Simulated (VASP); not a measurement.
# PdPt3 (I4/mmm) in VASP: further runs, part 2 of 2

VASP 6.6.1. Earlier steps stand in the parts before.

## (4) Single point, PBEsol (volume scaled by 1.04)

File INCAR:

```
SYSTEM = PdPt3
ALGO = Fast ; EDIFF = 1E-6
ENCUT = 520 ; GGA = PS
ISIF = 2 ; ISMEAR = -1
LASPH = .True. ; LCHARG = .True.
LELF = .True. ; LREAL = .False.
LVHAR = .True. ; LWAVE = .False.
NBANDS = 28 ; NELM = 80
PREC = Accurate ; SIGMA = 0.05
```

File KPOINTS:

```
k-points
0
Gamma
  10 10 10
  0 0 0
```

File POSCAR:

```
PdPt3
1.0
   -1.9978854515      1.9978854515      3.9672631201
    1.9978854515     -1.9978854515      3.9672631201
    1.9978854515      1.9978854515     -3.9672631201
Pt Pd
3 1
Direct
    0.5000000000      0.5000000000      0.0000000000
    0.2500000000      0.7500000000      0.5000000000
    0.7500000000      0.2500000000      0.5000000000
    0.0000000000      0.0000000000      0.0000000000
```

Potentials or basis: VASP PAW PBE potentials, release 64 (Pt, Pd).

Started as:

```bash
cat potpaw_PBE.64/Pt/POTCAR potpaw_PBE.64/Pd/POTCAR > POTCAR
mpirun -np 1 vasp_std > vasp.out
```

OUTCAR:

```text
SYSTEM = PdPt3
   EDIFF = 1E-6
   ENCUT = 520
   GGA = PS
   ISIF = 2
   ISMEAR = -1
   LASPH = .True.
   LREAL = .False.
   NELM = 80
   PREC = Accurate

 ion  position               nearest neighbor table
   1  0.500  0.500  0.000-   2 2.82   3 2.82   2 2.82   3 2.82   2 2.82   3 2.82   2 2.82   3 2.82
                             4 2.83   4 2.83   4 2.83   4 2.83
   2  0.250  0.750  0.500-   4 2.82   1 2.82   4 2.82   1 2.82   1 2.82   4 2.82   1 2.82   4 2.82
                             3 2.83   3 2.83   3 2.83   3 2.83
[... 945 lines left out ...]
 [... further k-points ...]
[... 5 lines left out ...]
  --------------------------------------------------------------------------------------
  -------------------------------------------------------------------------------------
  Total       -5.7321299     -5.7321299     -5.5872426      0.0000000      0.0000000      0.0000000
  in kB     -144.9887947   -144.9887947   -141.3240079      0.0000000      0.0000000      0.0000000
  external PRESSURE =    -143.7671991 kB  Pullay stress =       0.0000000 kB

 VOLUME and BASIS-vectors are now :
 -----------------------------------------------------------------------------
  energy-cutoff  :      520.00
  volume of cell :       63.34
      direct lattice vectors                 reciprocal lattice vectors
    -1.997885451  1.997885451  3.967263120     0.000000000  0.250264598  0.126031469
     1.997885451 -1.997885451  3.967263120     0.250264598  0.000000000  0.126031469
     1.997885451  1.997885451 -3.967263120     0.250264598  0.250264598  0.000000000

 POSITION                                       TOTAL-FORCE (eV/Angst)
 -----------------------------------------------------------------------------------
      0.00000      0.00000      3.96726         0.000000     -0.000000     -0.000000
      1.99789      0.00000      1.98363         0.000000     -0.000000     -0.000000
      0.00000      1.99789      1.98363        -0.000000      0.000000      0.000000
      0.00000      0.00000      0.00000         0.000000     -0.000000     -0.000000
 -----------------------------------------------------------------------------------
    total drift:                               -0.000000      0.000000      0.000000

  FREE ENERGIE OF THE ION-ELECTRON SYSTEM (eV)
  ---------------------------------------------------
  free  energy   TOTEN  =       -26.7982717670 eV

  energy  without entropy=      -26.7303490427  energy(sigma->0) =      -26.76431040
```

OSZICAR:

```text
N       E                     dE             d eps       ncg     rms          rms(c)
DAV:   1     0.245126718571E+03    0.24513E+03   -0.20112E+04  5720   0.137E+03
DAV:   2    -0.210889838837E+02   -0.26622E+03   -0.25505E+03  6328   0.308E+02
DAV:   3    -0.286339210720E+02   -0.75449E+01   -0.73951E+01  6424   0.511E+01
DAV:   4    -0.287029260769E+02   -0.69005E-01   -0.68965E-01  6188   0.509E+00
DAV:   5    -0.287038688535E+02   -0.94278E-03   -0.94275E-03  6240   0.628E-01    0.204E+01
RMM:   6    -0.272094215964E+02    0.14944E+01   -0.41018E+00  5712   0.121E+01    0.119E+01
RMM:   7    -0.275759524177E+02   -0.36653E+00   -0.22667E+00  5713   0.862E+00    0.994E+00
RMM:   8    -0.268448960477E+02    0.73106E+00   -0.57825E-01  5724   0.458E+00    0.328E+00
RMM:   9    -0.268295884679E+02    0.15308E-01   -0.18031E-01  5821   0.208E+00    0.220E+00
RMM:  10    -0.268075441650E+02    0.22044E-01   -0.28481E-02  5912   0.934E-01    0.117E+00
RMM:  11    -0.267997135493E+02    0.78306E-02   -0.14069E-02  5887   0.667E-01    0.350E-01
RMM:  12    -0.267983245495E+02    0.13890E-02   -0.93244E-04  6070   0.194E-01    0.802E-02
RMM:  13    -0.267982705864E+02    0.53963E-04   -0.12202E-04  6120   0.523E-02    0.271E-02
RMM:  14    -0.267982744545E+02   -0.38681E-05   -0.16516E-05  6165   0.202E-02    0.149E-02
RMM:  15    -0.267982717185E+02    0.27361E-05   -0.44918E-06  5220   0.120E-02    0.511E-03
RMM:  16    -0.267982717670E+02   -0.48513E-07   -0.89050E-07  3519   0.548E-03
   1 F= -.26798272E+02 E0= -.26764310E+02  d E =-.679227E-01
```

It took 3 min on 1 thread of Intel Xeon Platinum 8488C (Sapphire Rapids), shared host; peak memory 0.32 GiB.

What came out:

```
Free energy            : -26.7983 eV
Pressure               : -14.4 GPa
Band gap on the k mesh : none (metal or under the smearing width)
```

Levels at points of the mesh, in eV from the Fermi level:
```csv
k point,band 18,band 19,band 20,band 21,band 22,band 23
"(0.00, 0.00, 0.00)",0.20,0.38,0.38,0.53,2.27,6.92
"(0.50, 0.00, 0.00)",-1.59,-0.53,-0.26,-0.09,0.19,4.20
"(0.50, 0.50, 0.00)",-0.05,-0.02,0.08,0.08,0.09,1.61
"(0.50, 0.50, 0.50)",0.09,0.19,0.42,0.42,0.53,2.14
```

Caveat: the PAW data sets were made with another functional, which shifts forces and pressure a little.

## (5) Single point, PBEsol (volume scaled by 1.06)

File INCAR:

```
SYSTEM = PdPt3
  ALGO = Fast
  EDIFF = 1E-7
  ENCUT = 520
  GGA = PS
  ISIF = 2
  ISMEAR = -1
  LASPH = .TRUE.
  LCHARG = .TRUE.
  LELF = .TRUE.
  LREAL = .FALSE.
  LVHAR = .TRUE.
  LWAVE = .FALSE.
  NBANDS = 28
  NELM = 80
  PREC = Accurate
  SIGMA = 0.05
```

File KPOINTS:

```
k-points
0
G
  10 10 10
  0 0 0
```

File POSCAR:

```
PdPt3
1.0
   -2.0106111796      2.0106111796      3.9925329932
    2.0106111796     -2.0106111796      3.9925329932
    2.0106111796      2.0106111796     -3.9925329932
Pt Pd
3 1
Direct
    0.5000000000      0.5000000000      0.0000000000
    0.2500000000      0.7500000000      0.5000000000
    0.7500000000      0.2500000000      0.5000000000
    0.0000000000      0.0000000000      0.0000000000
```

Potentials or basis: VASP PAW PBE potentials, release 64 (Pt, Pd).

Started as:

```bash
cat potpaw_PBE.64/Pt/POTCAR potpaw_PBE.64/Pd/POTCAR > POTCAR
mpirun -np 1 vasp_std > vasp.out
```

OUTCAR:

```text
SYSTEM = PdPt3
   EDIFF = 1E-7
   ENCUT = 520
   GGA = PS
   ISIF = 2
   ISMEAR = -1
   LASPH = .TRUE.
   LREAL = .FALSE.
   NELM = 80
   PREC = Accurate

 ion  position               nearest neighbor table
   1  0.500  0.500  0.000-   2 2.83   3 2.83   2 2.83   3 2.83   2 2.83   3 2.83   2 2.83   3 2.83
                             4 2.84   4 2.84   4 2.84   4 2.84
   2  0.250  0.750  0.500-   1 2.83   4 2.83   1 2.83   4 2.83   4 2.83   1 2.83   4 2.83   1 2.83
                             3 2.84   3 2.84   3 2.84   3 2.84
   3  0.750  0.250  0.500-   1 2.83   4 2.83   1 2.83   4 2.83   1 2.83   4 2.83   1 2.83   4 2.83
                             2 2.84   2 2.84   2 2.84   2 2.84
   4  0.000  0.000  0.000-   2 2.83   3 2.83   2 2.83   3 2.83   3 2.83   2 2.83   3 2.83   2 2.83
                             1 2.84   1 2.84   1 2.84   1 2.84

  LATTYP: Found a body centered tetragonal cell.
 ALAT       =     4.0212223592
 C/A-ratio  =     1.9857310223

  Lattice vectors:

 A1 = (  -2.0106111796,   2.0106111796,   3.9925329932)
 A2 = (   2.0106111796,  -2.0106111796,   3.9925329932)
 A3 = (   2.0106111796,   2.0106111796,  -3.9925329932)

Analysis of symmetry for initial positions (statically):
=====================================================================
 Subroutine PRICEL returns:
 Original cell was already a primitive cell.

 Routine SETGRP: Setting up the symmetry group for a
 body centered tetragonal supercell.

 Subroutine GETGRP returns: Found 16 space group operations
 (whereof 16 operations were pure point group operations)
 out of a pool of 16 trial point group operations.

The static configuration has the point symmetry D_4h.

Analysis of symmetry for dynamics (positions and initial velocities):
=====================================================================
 Subroutine PRICEL returns:
 Original cell was already a primitive cell.

 Routine SETGRP: Setting up the symmetry group for a
 body centered tetragonal supercell.

[... 122 lines left out ...]
   EFERMI =   0.00;   METHOD = LEGACY
   ISMEAR =    -1;   SIGMA  =   0.05  broadening in eV -4-tet -1-fermi 0-gaus
   EFERMI_NEDOS =   21; number of points for ismear=-14 and -15
   IALGO  =     68    algorithm
   IMIX   =      4    mixing-type and parameters
     AMIX     =   0.40;   BMIX     =  1.00
     AMIX_MAG =   1.60;   BMIX_MAG =  1.00
  volume/ion in A,a.u.               =      16.14       108.92
  Fermi-wavevector in a.u.,A,eV,Ry     =   1.395640  2.637376 26.501560  1.947810
  Thomas-Fermi vector in A             =   2.519072
   LORBIT       =      0    0 simple, 1 ext, 2 COOP (PROOUT), +10 PAW based schemes
   GGA     = PS    functional components
   LHFCALC =     F    Hartree Fock is set to
   AEXX    =    0.0000 exact exchange contribution
   IVDW    =     0    specifies the selected vdW correction
   LEPSILON=     F    determine dielectric tensor
   LRPA    =     F    only Hartree local field effects (RPA)
 non-spin polarized calculation
 RMM-DIIS sequential band-by-band and
  energy-cutoff  :      520.00
  volume of cell :       64.56
 maximum number of plane-waves:      1768
   NGX = 19   NGY = 19   NGZ = 19

 number of electron      40.0000005 magnetization

 Free energy of the ion-electron system (eV)
  ---------------------------------------------------
  ext. energy  EPLUGINS =         0.00000000
  ---------------------------------------------------
  free energy    TOTEN  =       -26.67694359 eV

  energy without entropy =      -26.60712757  energy(sigma->0) =      -26.64203558

 E-fermi :   9.4005     XC(G=0): -13.1353

 val. band max:        9.3988779442   @ k =  -0.3000  -0.4000   0.1000
 cond. band min:       9.4048220885   @ k =  -0.2000  -0.4000   0.1000
 fundamental gap:      0.0059441443
 Fermi energy:         9.4005317692

 k-point     1 :       0.0000    0.0000    0.0000
  band No.  band energies     occupation
      1       0.5383      2.00000
      2       3.4715      2.00000
      3       3.8230      2.00000
      4       4.5225      2.00000
      5       4.8544      2.00000
      6       5.5194      2.00000
[... 733 lines left out ...]
     27      18.7398      0.00000
     28      19.5525      0.00000

 [... further k-points ...]
[... 5 lines left out ...]
  --------------------------------------------------------------------------------------
  -------------------------------------------------------------------------------------
  Total       -7.1838901     -7.1838901     -7.0483564      0.0000000      0.0000000      0.0000000
  in kB     -178.2812081   -178.2812081   -174.9176964      0.0000000      0.0000000      0.0000000
  external PRESSURE =    -177.1600375 kB  Pullay stress =       0.0000000 kB

 VOLUME and BASIS-vectors are now :
 -----------------------------------------------------------------------------
  energy-cutoff  :      520.00
  volume of cell :       64.56
      direct lattice vectors                 reciprocal lattice vectors
    -2.010611180  2.010611180  3.992532993     0.000000000  0.248680603  0.125233780
     2.010611180 -2.010611180  3.992532993     0.248680603  0.000000000  0.125233780
     2.010611180  2.010611180 -3.992532993     0.248680603  0.248680603  0.000000000

 POSITION                                       TOTAL-FORCE (eV/Angst)
 -----------------------------------------------------------------------------------
      0.00000      0.00000      3.99253        -0.000000     -0.000000     -0.000000
      2.01061     -0.00000      1.99627         0.000000     -0.000000      0.000000
     -0.00000      2.01061      1.99627        -0.000000      0.000000     -0.000000
      0.00000      0.00000      0.00000        -0.000000     -0.000000     -0.000000
 -----------------------------------------------------------------------------------
    total drift:                               -0.000000      0.000000      0.000000

  FREE ENERGIE OF THE ION-ELECTRON SYSTEM (eV)
  ---------------------------------------------------
  free  energy   TOTEN  =       -26.6769435856 eV

  energy  without entropy=      -26.6071275729  energy(sigma->0) =      -26.64203558
```

Wall time 3.6 min (1 thread of Intel Xeon Platinum 8488C (Sapphire Rapids), shared host); peak memory 0.33 GiB.

What came out:

```yaml
Free_energy: -26.6769 eV
Pressure: -17.7 GPa
Band_gap_on_the_k_mesh: none (metal or under the smearing width)
```

Stress tensor (GPa, compression positive):
```
-17.83   0.00   0.00
  0.00 -17.83   0.00
  0.00   0.00 -17.49
```

Caveat: so large a pressure means that the cell lies far from this level's equilibrium, or that cutoff or potentials fall short; the potentials were made for another functional, which shifts forces and pressure. The run has no spin-orbit coupling, so splittings on Pt are missing.

## (6) Summary

| cell | further INCAR settings | gap on the mesh (eV) | pressure (GPa) |
| --- | --- | --- | --- |
| as given | ALGO = Fast; EDIFF = 1e-06; NBANDS = 28 | none | -6.2 |
| volume scaled by 1.02 | ALGO = Fast; EDIFF = 1e-07; NBANDS = 28 | none | -10.5 |
| volume scaled by 1.04 | ALGO = Fast; EDIFF = 1e-06; NBANDS = 28 | none | -14.4 |
| volume scaled by 1.06 | ALGO = Fast; EDIFF = 1e-07; NBANDS = 28 | none | -17.7 |

Alike in all rows: task single point; level PBEsol; potentials or basis VASP PAW PBE potentials, release 64 (Pt, Pd); no spin polarisation; k mesh 10 × 10 × 10; cutoff (eV) 520; smearing fermi-dirac 0.05 eV.

Caveats: the PAW data sets were made with another functional, which shifts forces and pressure a little (some runs); so large a pressure means that the cell lies far from this level's equilibrium, or that cutoff or potentials fall short (some runs); the potentials were made for another functional, which shifts forces and pressure (some runs).

Absolute energies hang on the potentials; compare differences alone.
